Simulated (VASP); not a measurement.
# Driving VASP from ASE on ZrO2

Aim: repeat a VASP run on ZrO2 through ASE, from several structure formats, and find the equilibrium volume by several routes. All runs use r2SCAN. Left out of this account: at least 1 further run (self-consistent run: it stopped with no message). The start is a cell from a database of measured crystal structures.

Program: VASP 6.6.1. Level of theory: r2SCAN; plane waves and PAW (Zr_sv, O). Results are calculated unless marked as measured.

Most raw output is cut from this account.

## (1) The starting structure

Symmetry: P4_2/nmc, No. 137, tetragonal system. Conventional cell: a = 3.596 Å, b = 3.596 Å, c = 5.177 Å, α = 90.00°, β = 90.00°, γ = 90.00°. Nearest to Zr lie 8 O at 2.08 to 2.37 Å. Nearest to O lie 4 Zr at 2.08 to 2.37 Å. Farther neighbours and most contacts between anions are not listed.

## (2) Reference run

A single point writes out the density, ELF and the potential. r2SCAN adds the kinetic-energy density, costs more than a GGA and is run with LASPH.

Contents of INCAR:

```
SYSTEM = ZrO2
PREC = Accurate
ENCUT = 520
EDIFF = 1E-06
NELM = 100
ISMEAR = -1
SIGMA = 0.05
LREAL = .FALSE.
ALGO = Normal
METAGGA = R2SCAN
LASPH = .TRUE.
NBANDS = 30
LORBIT = 11
LWAVE = .FALSE.
LCHARG = .TRUE.
ISIF = 2
LELF = .TRUE.
LVHAR = .TRUE.
```

Contents of POSCAR:

```
ZrO2
1.0
    3.5961000000      0.0000000000      0.0000000000
    0.0000000000      3.5961000000      0.0000000000
    0.0000000000      0.0000000000      5.1770000000
Zr O
2 4
Direct
    0.0000000000      0.0000000000      0.0000000000
    0.5000000000      0.5000000000      0.5000000000
    0.0000000000      0.5000000000      0.2030000000
    0.0000000000      0.5000000000      0.7030000000
    0.5000000000      0.0000000000      0.2970000000
    0.5000000000      0.0000000000      0.7970000000
```

Contents of KPOINTS:

```
Automatic mesh
0
Gamma
7 7 5
0 0 0
```

Potentials, in the order of the species: Zr_sv and O (PBE family, release 64).

Launch:

```sh
mpirun -np 4 vasp_std
```

The job ended after 2.7 min (4 MPI ranks of AMD EPYC 7R43, shared host; peak memory 0.44 GiB).

The gap is read on the k-mesh alone, so it is an upper bound where the band edges lie off the mesh, and a coarse mesh can show a gap where there is none. The PAW data sets were made with PBE, which is usual practice but a small mismatch for other functionals.

This step gave:

```
SCF cycles                             : 15
electrons                              : 48
bands                                  : 32
irreducible k-points                   : 30
symmetry operations                    : 16
free energy (TOTEN)                    : -91.8744 eV
Fermi energy                           : 7.326 eV
pressure                               : 1.894 GPa
metallic, judged on the points sampled : no
valence top at k                       : 0.2857, 0.1429, 0
conduction bottom at k                 : 0, 0, 0
least direct gap at k                  : 0, 0, 0
gap on the k-mesh                      : 4.547 eV
least direct gap on the k-mesh         : 4.663 eV
```

Electrostatic potential energy in the ac plane at fractional y = 0.000, with atoms of Zr and O within 0.2 Å of it. With pseudopotentials it is smooth inside the atoms' cores, unlike the true potential.

Ten even steps from '0' (-65 eV) to '9' (4 eV), each cell a mean:
```
00147999997300
01258866788520
33578622368753
67888422258887
89998522269999
99999854589999
99999998999999
99999999999999
99999999999999
99999999999999
99999999999999
99999866799999
99999622379999
99998422259999
89998522269999
77899854589987
44689998999764
01368999998531
00147999997310
00037999996300
```
Columns run along a (3.6 Å; values clipped at the 3rd and 97th percentile), rows up along c (5.2 Å). Atoms in or near the plane, at fractional coordinates: Zr at (0.00, 0.00), O at (0.50, 0.30), O at (0.50, 0.80).

Valence density in the ac plane at fractional y = 0.000, with atoms of Zr and O within 0.2 Å of it. It is the smooth field of the valence electrons, not physical close to the nuclei.

Values in e/Å³, 20 rows by 14 columns, each cell a mean:
```
5.2 4.5 2.9 1.3 0.6 0.6 0.7 0.8 0.7 0.5 0.7 1.6 3.2 4.7
3.7 3.0 1.9 0.9 0.8 1.2 2.0 2.4 1.9 1.1 0.7 1.1 2.1 3.2
1.7 1.4 0.9 0.6 1.1 2.4 4.5 5.5 4.1 2.0 0.9 0.7 1.0 1.5
0.5 0.4 0.3 0.5 1.2 3.3 6.4 7.7 5.8 2.8 0.9 0.4 0.3 0.4
0.1 0.1 0.2 0.4 1.0 2.7 5.4 6.6 4.8 2.3 0.8 0.3 0.2 0.1
0.1 0.1 0.1 0.2 0.6 1.5 2.8 3.5 2.5 1.2 0.5 0.2 0.1 0.1
0.0 0.0 0.1 0.1 0.3 0.6 1.0 1.2 0.9 0.5 0.2 0.1 0.1 0.0
0.0 0.0 0.0 0.1 0.1 0.2 0.3 0.4 0.3 0.2 0.1 0.1 0.0 0.0
0.0 0.0 0.0 0.1 0.1 0.1 0.2 0.2 0.2 0.1 0.1 0.1 0.0 0.0
0.0 0.0 0.0 0.1 0.1 0.2 0.2 0.3 0.2 0.2 0.1 0.1 0.0 0.0
0.0 0.0 0.1 0.1 0.2 0.5 0.7 0.8 0.7 0.4 0.2 0.1 0.0 0.0
0.0 0.0 0.1 0.2 0.5 1.1 2.0 2.4 1.8 0.9 0.4 0.1 0.1 0.0
0.0 0.1 0.1 0.3 0.8 2.2 4.4 5.5 4.0 1.8 0.6 0.2 0.1 0.1
0.1 0.1 0.1 0.4 1.1 3.2 6.3 7.7 5.7 2.6 0.8 0.3 0.1 0.1
0.1 0.1 0.2 0.4 1.0 2.7 5.3 6.6 4.8 2.3 0.8 0.3 0.2 0.1
0.3 0.3 0.3 0.3 0.7 1.5 2.8 3.5 2.6 1.3 0.5 0.3 0.3 0.3
1.3 1.0 0.7 0.4 0.4 0.7 1.0 1.2 0.9 0.6 0.4 0.4 0.7 1.1
3.3 2.8 1.7 0.7 0.3 0.3 0.3 0.4 0.3 0.3 0.4 0.9 2.0 3.0
5.0 4.4 2.9 1.2 0.4 0.2 0.2 0.2 0.2 0.2 0.5 1.5 3.2 4.6
5.5 5.0 3.4 1.4 0.4 0.3 0.3 0.3 0.3 0.3 0.6 1.8 3.8 5.2
```
Columns run along a (3.6 Å), rows up along c (5.2 Å). Atoms in or near the plane, at fractional coordinates: Zr at (0.00, 0.00), O at (0.50, 0.30), O at (0.50, 0.80).

ELF in the ac plane at fractional y = 0.000, with atoms of Zr and O within 0.2 Å of it. It is the smooth field of the valence electrons, not physical close to the nuclei.

Values, 20 rows by 14 columns, each cell a mean:
```
0.74 0.78 0.77 0.48 0.23 0.44 0.66 0.70 0.63 0.38 0.24 0.58 0.78 0.77
0.81 0.79 0.64 0.33 0.40 0.72 0.80 0.80 0.80 0.68 0.33 0.39 0.68 0.80
0.73 0.63 0.37 0.26 0.62 0.81 0.74 0.64 0.76 0.81 0.52 0.24 0.42 0.66
0.29 0.20 0.12 0.35 0.76 0.80 0.58 0.39 0.63 0.81 0.69 0.26 0.13 0.22
0.04 0.04 0.10 0.44 0.77 0.80 0.67 0.56 0.71 0.81 0.71 0.33 0.08 0.04
0.02 0.03 0.10 0.39 0.70 0.80 0.80 0.79 0.81 0.80 0.64 0.30 0.08 0.03
0.02 0.03 0.07 0.24 0.51 0.69 0.77 0.79 0.76 0.66 0.45 0.18 0.06 0.02
0.02 0.02 0.04 0.09 0.20 0.31 0.39 0.42 0.38 0.29 0.17 0.07 0.03 0.02
0.01 0.02 0.02 0.04 0.07 0.09 0.11 0.11 0.10 0.08 0.06 0.04 0.02 0.02
0.01 0.02 0.03 0.08 0.14 0.20 0.24 0.25 0.23 0.19 0.12 0.06 0.03 0.02
0.01 0.03 0.10 0.28 0.49 0.61 0.68 0.70 0.67 0.59 0.44 0.23 0.08 0.02
0.02 0.05 0.18 0.47 0.69 0.78 0.80 0.80 0.80 0.77 0.64 0.40 0.15 0.04
0.02 0.06 0.24 0.56 0.76 0.80 0.72 0.64 0.74 0.81 0.73 0.49 0.19 0.05
0.02 0.05 0.21 0.58 0.79 0.78 0.57 0.39 0.62 0.80 0.76 0.49 0.17 0.04
0.03 0.04 0.12 0.47 0.78 0.81 0.68 0.56 0.71 0.82 0.73 0.37 0.10 0.04
0.21 0.16 0.10 0.25 0.64 0.82 0.81 0.79 0.82 0.81 0.56 0.18 0.11 0.17
0.65 0.58 0.37 0.16 0.33 0.64 0.77 0.79 0.76 0.59 0.25 0.19 0.42 0.60
0.82 0.82 0.74 0.38 0.12 0.23 0.38 0.42 0.36 0.20 0.15 0.49 0.77 0.82
0.76 0.81 0.82 0.59 0.15 0.07 0.10 0.11 0.10 0.07 0.23 0.68 0.83 0.80
0.67 0.76 0.81 0.61 0.18 0.12 0.21 0.25 0.19 0.11 0.26 0.70 0.81 0.74
```
Columns run along a (3.6 Å), rows up along c (5.2 Å). Atoms in or near the plane, at fractional coordinates: Zr at (0.00, 0.00), O at (0.50, 0.30), O at (0.50, 0.80).

The pressure is 1.89 GPa and the largest force 0.042 eV/Å, so the cell is not at a minimum at these settings.

## (3) A single point (r2SCAN, through ASE)

The single point through ASE, with the structure read from an extended xyz file.

Contents of run.py:

```python
import numpy as np
from ase.calculators.vasp import Vasp
from ase.io import read
from ase.dft.bandgap import bandgap

atoms = read('ZrO2.xyz')

calc = Vasp(
    xc='r2scan',
    pp='PBE',
    prec='Accurate',
    encut=520,
    ediff=1e-06,
    nelm=100,
    ismear=-1,
    sigma=0.05,
    lreal=False,
    algo='Normal',
    lasph=True,
    nbands=30,
    lorbit=11,
    lwave=False,
    lcharg=False,
    kpar=4,
    isif=2,
    pp_version='64',
    setups={'Zr': '_sv', 'O': ''},
    kpts=(7, 7, 5),
    gamma=True,
    txt='vasp.out',
)
atoms.calc = calc

print("energy (eV):", round(atoms.get_potential_energy(), 6))
print("Fermi level (eV):", round(calc.get_fermi_level(), 4))
print("forces (eV/A):")
print(np.round(atoms.get_forces(), 4))
print("stress (GPa, Voigt, tension positive):", np.round(atoms.get_stress() * 160.21766, 3))
gap, p1, p2 = bandgap(calc, direct=False)
print("gap on the mesh (eV):", round(gap, 4))
```

Contents of ZrO2.xyz:

```xyz
6
Lattice="3.5961000000 0.0000000000 0.0000000000 0.0000000000 3.5961000000 0.0000000000 0.0000000000 0.0000000000 5.1770000000" Properties=species:S:1:pos:R:3 pbc="T T T"
Zr     0.0000000000      0.0000000000      0.0000000000
Zr     1.7980500000      1.7980500000      2.5885000000
O      0.0000000000      1.7980500000      1.0509310000
O      0.0000000000      1.7980500000      3.6394310000
O      1.7980500000      0.0000000000      1.5375690000
O      1.7980500000      0.0000000000      4.1260690000
```

Launch:

```sh
export ASE_VASP_COMMAND="mpirun -np 4 vasp_std"
python run.py
```

Run time: 2.5 min. Hardware: 4 MPI ranks; peak memory 0.67 GiB.

Numbers from this step:

| Property | Result |
| --- | --- |
| bands | 30 |
| Fermi energy | 7.316 eV |
| pressure | 1.898 GPa |
| least direct gap on the k-mesh | 4.664 eV |

The energy equals that of the run typed by hand within 0.01 meV an atom.

## (4) Self-consistent run (r2SCAN, through ASE)

The single point through ASE, with the structure read from a CIF with its space group.

run.py, as its differences from that of step 3:

```diff
@@ -5,3 +5,3 @@
 
-atoms = read('ZrO2.xyz')
+atoms = read('ZrO2.cif')
```

Contents of ZrO2.cif:

```cif
data_ZrO2
_cell_length_a 3.59610000
_cell_length_b 3.59610000
_cell_length_c 5.17700000
_cell_angle_alpha 90.00000000
_cell_angle_beta 90.00000000
_cell_angle_gamma 90.00000000
_space_group_name_H-M_alt 'P4_2/nmc'
_space_group_name_Hall 'P 4n 2n -1n'
_space_group_IT_number 137
loop_
_space_group_symop_operation_xyz
'x,y,z'
'-y+1/2,x+1/2,z+1/2'
'-x,-y,z'
'y+1/2,-x+1/2,z+1/2'
'x+1/2,-y+1/2,-z+1/2'
'-y,-x,-z'
'-x+1/2,y+1/2,-z+1/2'
'y,x,-z'
'-x+1/2,-y+1/2,-z+1/2'
'y,-x,-z'
'x+1/2,y+1/2,-z+1/2'
'-y,x,-z'
'-x,y,z'
'y+1/2,x+1/2,z+1/2'
'x,-y,z'
'-y+1/2,-x+1/2,z+1/2'
loop_
_atom_site_label
_atom_site_type_symbol
_atom_site_symmetry_multiplicity
_atom_site_Wyckoff_symbol
_atom_site_fract_x
_atom_site_fract_y
_atom_site_fract_z
_atom_site_occupancy
Zr1 Zr 2 a 0.0000000000 0.0000000000 0.0000000000 1
O1 O 4 d 0.0000000000 0.5000000000 0.2030000000 1
```

It took 2.4 min on 4 MPI ranks; peak memory 0.67 GiB; 9.2 min of CPU time.

The energy equals that of the run typed by hand within 0.01 meV an atom.

## (5) Full relaxation (r2SCAN, through ASE)

The start need not lie at this functional's minimum. ISIF = 3 frees volume, shape and positions, and EDIFFG sets the threshold on forces and stress at which the search stops.

run.py, as its differences from that of step 4:

```diff
@@ -3,3 +3,2 @@
 from ase.io import read
-from ase.dft.bandgap import bandgap
 
@@ -24,3 +23,6 @@
     kpar=4,
-    isif=2,
+    ibrion=2,
+    nsw=60,
+    isif=3,
+    ediffg=-0.01,
     pp_version='64',
@@ -38,3 +40,5 @@
 print("stress (GPa, Voigt, tension positive):", np.round(atoms.get_stress() * 160.21766, 3))
-gap, p1, p2 = bandgap(calc, direct=False)
-print("gap on the mesh (eV):", round(gap, 4))
+print("cell (A, degrees):", np.round(atoms.cell.cellpar(), 4))
+print("volume (A^3):", round(atoms.get_volume(), 4))
+print("positions:")
+print(np.round(atoms.get_scaled_positions(), 5))
```

Contents of ZrO2.cif:

```cif
data_ZrO2
_cell_length_a 3.59610000
_cell_length_b 3.59610000
_cell_length_c 5.17700000
_cell_angle_alpha 90.00000000
_cell_angle_beta 90.00000000
_cell_angle_gamma 90.00000000
_space_group_name_H-M_alt 'P1'
_space_group_name_Hall 'P 1'
_space_group_IT_number 1
loop_
_space_group_symop_operation_xyz
'x,y,z'
loop_
_atom_site_label
_atom_site_type_symbol
_atom_site_symmetry_multiplicity
_atom_site_Wyckoff_symbol
_atom_site_fract_x
_atom_site_fract_y
_atom_site_fract_z
_atom_site_occupancy
Zr1 Zr 1 a 0.0000000000 0.0000000000 0.0000000000 1
Zr2 Zr 1 a 0.5000000000 0.5000000000 0.5000000000 1
O1 O 1 a 0.0000000000 0.5000000000 0.2030000000 1
O2 O 1 a 0.0000000000 0.5000000000 0.7030000000 1
O3 O 1 a 0.5000000000 0.0000000000 0.2970000000 1
O4 O 1 a 0.5000000000 0.0000000000 0.7970000000 1
```

It took 15 min on 4 MPI ranks; peak memory 0.71 GiB; 58 min of CPU time.

The run keeps the 16 symmetry operations of its start, so it cannot find a distortion of lower symmetry.

The steps of the relaxation:

```csv
step,energy less that of the first step (eV),largest force (eV/Å),pressure (GPa),volume (Å³)
1,0.0000,0.0416,1.90,66.95
2,0.0022,0.1349,-2.72,68.24
3,-0.0036,0.0828,-0.17,67.51
4,-0.0050,0.0786,-0.09,67.55
5,-0.0060,0.0593,0.22,67.65
6,-0.0062,0.0644,0.13,67.62
7,-0.0071,0.0496,0.12,67.67
8,-0.0083,0.0258,0.04,67.77
9,-0.0082,0.0282,-0.08,67.97
10,-0.0086,0.0001,-0.03,67.87
11,-0.0086,0.0028,-0.01,67.87
```

| conventional cell, symmetrised | before | after | change |
| --- | --- | --- | --- |
| a (Å) | 3.596 | 3.603 | +0.2 % |
| b (Å) | 3.596 | 3.603 | +0.2 % |
| c (Å) | 5.177 | 5.229 | +1.0 % |
| volume (Å³/atom) | 11.16 | 11.31 | +1.4 % |

The atoms that moved most (Å, as changes of fractional coordinates times the final cell):

| atom | dx | dy | dz | length |
| --- | --- | --- | --- | --- |
| O3 | 0.000 | 0.000 | -0.029 | 0.029 |
| O5 | 0.000 | 0.000 | 0.029 | 0.029 |
| O4 | 0.000 | 0.000 | -0.029 | 0.029 |
| O6 | 0.000 | 0.000 | 0.029 | 0.029 |

Final coordinates:

```
Zr O
1.0
     3.60296    0.00000    0.00000
     0.00000    3.60296    0.00000
     0.00000    0.00000    5.22860
Zr O
2 4
Direct
  0.00000 0.00000 0.00000
  0.50000 0.50000 0.50000
  0.00000 0.50000 0.19746
  0.00000 0.50000 0.69746
  0.50000 0.00000 0.30254
  0.50000 0.00000 0.80254
```

Numbers from this step:

```yaml
free_energy_toten: -91.8831 eV
fermi_energy: 7.095 eV
pressure: -0.009287 GPa
scf_cycles_over_all_ionic_steps: 76
gap_on_the_k_mesh: 4.588 eV
least_direct_gap_on_the_k_mesh: 4.682 eV
```

It ends with a largest force of 0.003 eV/Å and a pressure of -0.01 GPa.

## (6) Equation of state by an ASE loop (r2SCAN)

An ASE loop scales the volume at fixed shape and fractional positions and fits the energies, which gives the bulk modulus of a clamped cell from energies alone.

Contents of run.py:

```python
import numpy as np
from ase.calculators.vasp import Vasp
from ase.io import read
from ase.eos import EquationOfState
from ase.units import GPa

atoms = read('ZrO2.cif')

calc = Vasp(
    xc='r2scan',
    pp='PBE',
    prec='Accurate',
    encut=520,
    ediff=1e-06,
    nelm=100,
    ismear=-1,
    sigma=0.05,
    lreal=False,
    algo='Normal',
    lasph=True,
    nbands=30,
    lorbit=11,
    lwave=False,
    lcharg=False,
    kpar=4,
    isif=2,
    pp_version='64',
    setups={'Zr': '_sv', 'O': ''},
    kpts=(7, 7, 5),
    gamma=True,
    txt='vasp.out',
)
atoms.calc = calc

cell, volumes, energies = atoms.get_cell(), [], []
for x in [0.94, 0.96, 0.98, 1.0, 1.02, 1.04, 1.06]:
    atoms.set_cell(cell * x ** (1 / 3), scale_atoms=True)
    volumes.append(atoms.get_volume())
    energies.append(atoms.get_potential_energy())
    print(f"{x:.2f}  V = {volumes[-1]:.4f} A^3  E = {energies[-1]:.6f} eV")
v0, e0, b0 = EquationOfState(volumes, energies, eos="birchmurnaghan").fit()
print(f"V0 = {v0:.4f} A^3  E0 = {e0:.6f} eV  B0 = {b0 / GPa:.2f} GPa")
```

ZrO2.cif is that of step 5.

Wall time 17 min (4 MPI ranks); peak memory 0.68 GiB.

Numbers from this step:

```
bulk modulus                  : 250.1 GPa
equilibrium volume of the fit : 11.25 Å³/atom
```

The fit over cells of fixed shape and fractional positions puts the volume -0.53 % from the relaxed one.

## (7) BFGS in ASE (r2SCAN)

Here ASE drives the relaxation and calls VASP for forces and stress at each step.

Contents of run.py:

```python
import numpy as np
from ase.calculators.vasp import Vasp
from ase import Atoms
from ase.optimize import BFGS
from ase.filters import FrechetCellFilter

atoms = Atoms(['Zr', 'Zr', 'O', 'O', 'O', 'O'],
              cell=[[3.5961, 0.0, 0.0], [0.0, 3.5961, 0.0], [0.0, 0.0, 5.177]],
              scaled_positions=[[0.0, 0.0, 0.0], [0.5, 0.5, 0.5], [0.0, 0.5, 0.203], [0.0, 0.5, 0.703], [0.5, 0.0, 0.297], [0.5, 0.0, 0.797]],
              pbc=True)

calc = Vasp(
    xc='r2scan',
    pp='PBE',
    prec='Accurate',
    encut=520,
    ediff=1e-06,
    nelm=100,
    ismear=-1,
    sigma=0.05,
    lreal=False,
    algo='Normal',
    lasph=True,
    nbands=30,
    lorbit=11,
    lwave=False,
    lcharg=False,
    kpar=4,
    isif=2,
    pp_version='64',
    setups={'Zr': '_sv', 'O': ''},
    kpts=(7, 7, 5),
    gamma=True,
    txt='vasp.out',
)
atoms.calc = calc

BFGS(FrechetCellFilter(atoms)).run(fmax=0.02, steps=30)
print("cell (A, degrees):", np.round(atoms.cell.cellpar(), 4))
print("volume (A^3):", round(atoms.get_volume(), 4))
print("energy (eV):", round(atoms.get_potential_energy(), 6))
print("Fermi level (eV):", round(calc.get_fermi_level(), 4))
print("forces (eV/A):")
print(np.round(atoms.get_forces(), 4))
print("stress (GPa, Voigt, tension positive):", np.round(atoms.get_stress() * 160.21766, 3))
```

Run time: 20 min. Hardware: 4 MPI ranks; peak memory 0.67 GiB; 78 min of CPU time.

This step gave:

* optimizer steps: 8
* volume after bfgs: 11.30 Å³/atom

## (8) The runs together

```
                                                run  atoms   mesh  energy (eV/atom)  pressure (GPa)
                                      INCAR by hand      6  7×7×5         -15.31240           1.894
      ASE, structure read from an extended xyz file      6  7×7×5         -15.31240           1.898
ASE, structure read from a CIF with its space group      6  7×7×5         -15.31240           1.898
```

## (9) What came out

```yaml
energy_incar_by_hand: -15.31240 eV/atom
energy_ase_structure_read_from_an_extended_xyz_file: -15.31240 eV/atom
energy_ase_structure_read_from_a_cif_with_its_space_group: -15.31240 eV/atom
volume_from_vasp_s_own_relaxation: 11.31 Å³/atom
volume_from_the_fit_of_the_ase_volume_loop: 11.25 Å³/atom
volume_from_bfgs_in_ase: 11.30 Å³/atom
```

In words: With the structure read from an extended xyz file, ASE's run reproduces the energy of the run typed by hand. With the structure read from a CIF with its space group, ASE's run reproduces the energy of the run typed by hand. The routes to the equilibrium volume agree within 0.53 %. A relaxation follows the stress, which carries a basis-set error, while a volume loop fits energies; every loop stops at a tolerance; VASP's relaxation keeps the plane waves of its start, while ASE starts VASP afresh at each cell, and a loop at fixed shape can't relax anything but the volume.

[Lines on the potential files, build, host, timing and source positions are cut from VASP's logs without a mark.]

[Logs are printed without paths, hosts, clocks, repeated set-up lines and the standing remarks that a program may print on its own settings, such as how far it seeks lower states.]

[Hosts, paths, dates, database ids (printed as entryN), source tags and the programs' standing remarks are cut or masked in the printed files.]

[A measured line is paired with the nearest computed mode of its activity, which favours agreement.]

[In band tables of VASP the shares of atoms and orbitals are scaled to a sum of 1 inside the atoms' spheres.]
